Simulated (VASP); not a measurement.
# Sn: convergence, partial densities around the Fermi level

Sn, Fd-3m (no. 227), 2 atoms in the cell. PBEsol, partial densities in energy windows; PAW potentials Sn_d (PBE set). VASP 6.6.1.

Wanted: states in the windows, as if all were filled within 5 %; shares of the elements in the window within 0.02.

POSCAR:
```
Sn
1.0
    0.0000000000      3.2333428000      3.2333428000
    3.2333428000      0.0000000000      3.2333428000
    3.2333428000      3.2333428000      0.0000000000
Sn
2
Direct
    0.7500000000      0.7500000000      0.7500000000
    0.5000000000      0.5000000000      0.5000000000
```

The series start from k mesh: 9 × 9 × 9; Cutoff ENCUT (eV): 500; Smearing SIGMA (eV): 0.05. Each series keeps the choices made before it, and each single choice may use up half of a tolerance. Times cover all steps of a run.

## k mesh

| k mesh | States in the windows, as if all were filled, largest deviation against the largest value | Shares of the elements in the window, largest deviation | Time (s) |
|---|---|---|---|
| 4 × 4 × 4 | 31 % | 0.000 | 20 |
| 6 × 6 × 6 | 12 % | 0.000 | 34 |
| 9 × 9 × 9 | 9.3 % | 0.000 | 53 |
| 13 × 13 × 13 | 5.8 % | 0.000 | 95 |
| 17 × 17 × 17 (reference) | 0 % | 0.000 | 157 |

Chosen: 17 × 17 × 17; the next looser run is off by more than half of the tolerance, so convergence isn't shown beyond this value.

## Cutoff ENCUT (eV)

| Cutoff ENCUT (eV) | States in the windows, as if all were filled, largest deviation against the largest value | Shares of the elements in the window, largest deviation | Time (s) |
|---|---|---|---|
| 300 | 0 % | 0.000 | 90 |
| 400 | 0 % | 0.000 | 112 |
| 500 | 0 % | 0.000 | 157 |
| 700 (reference) | 0 % | 0.000 | 234 |

Chosen: 300, the loosest value from which every tighter one stays within half of the tolerance.

## Smearing SIGMA (eV)

| Smearing SIGMA (eV) | States in the windows, as if all were filled, largest deviation against the largest value | Shares of the elements in the window, largest deviation | Time (s) |
|---|---|---|---|
| 0.2 | 4.2 % | 0.000 | 82 |
| 0.05 | 0.7 % | 0.000 | 90 |
| 0.02 (reference) | 0 % | 0.000 | 83 |

Chosen: 0.05.

These runs use the 17 × 17 × 17 mesh, and narrower widths need denser meshes.

## All choices together

| Input | States in the windows, as if all were filled, largest deviation against the largest value | Shares of the elements in the window, largest deviation | Time (s) |
|---|---|---|---|
| program defaults, k points 0.5 per Å apart (naive) | 32 % | 0.000 | 6.2 |
| chosen settings | 0.7 % | 0.000 | 90 |
| reference settings throughout | 0 % | 0.000 | 241 |

The chosen settings stay within the tolerance of the reference run, but the reference itself isn't shown to be converged in: k mesh.

Values of the reference run: States in the windows, as if all were filled: 0.0517, 0.3782, 0.3993, 1.391 electrons a cell; Shares of the elements in the window: 1, 1, 1, 1.

## The input

INCAR.step1:
```
ALGO = Normal
EDIFF = 1E-6
ENCUT = 300
GGA = PS
ISMEAR = 0
KPAR = 2
LASPH = True
LCHARG = False
LREAL = False
LWAVE = True
NBANDS = 25
NELM = 120
PREC = Accurate
SIGMA = 0.05
```

INCAR.step2, as INCAR.step1 but for:
```
- KPAR = 2
- LWAVE = True
+ EINT = -0.25 0.25
+ ISTART = 1
+ LPARD = True
+ LWAVE = False
+ NBMOD = -3
```

INCAR.step3, as INCAR.step2 but for:
```
- EINT = -0.25 0.25
+ EINT = -1 0
```

INCAR.step4 to INCAR.step5 change the same tag again: EINT = 0 1, -2 -1.

KPOINTS:
```
Automatic mesh
0
Gamma
  17 17 17
  0 0 0
```

Commands (each step's output is kept before the next begins):
```
cat potpaw_PBE.64/Sn_d/POTCAR > POTCAR
cp INCAR.step1 INCAR
mpirun -np 2 vasp_std > vasp.out
cp INCAR.step2 INCAR
mpirun -np 1 vasp_std > vasp.out
cp INCAR.step3 INCAR
mpirun -np 1 vasp_std > vasp.out
cp INCAR.step4 INCAR
mpirun -np 1 vasp_std > vasp.out
cp INCAR.step5 INCAR
mpirun -np 1 vasp_std > vasp.out
```

The chosen input took VASP 6.6.1 90 s on 2 cores (Intel Xeon Platinum 8259CL @ 2.50GHz (Skylake/Cascade Lake)), a shared host.

## An input that fails: window meant from the Fermi level but read as absolute energies

It runs to its end, but against the unchanged starting input it is off by 66 % in the states in the windows, as if all were filled, 0.000 in the shares of the elements in the window.

Changes against the starting input:
```
(steps 2 and 3 and 4 and 5)
- NBMOD = -3
+ NBMOD = -2
```
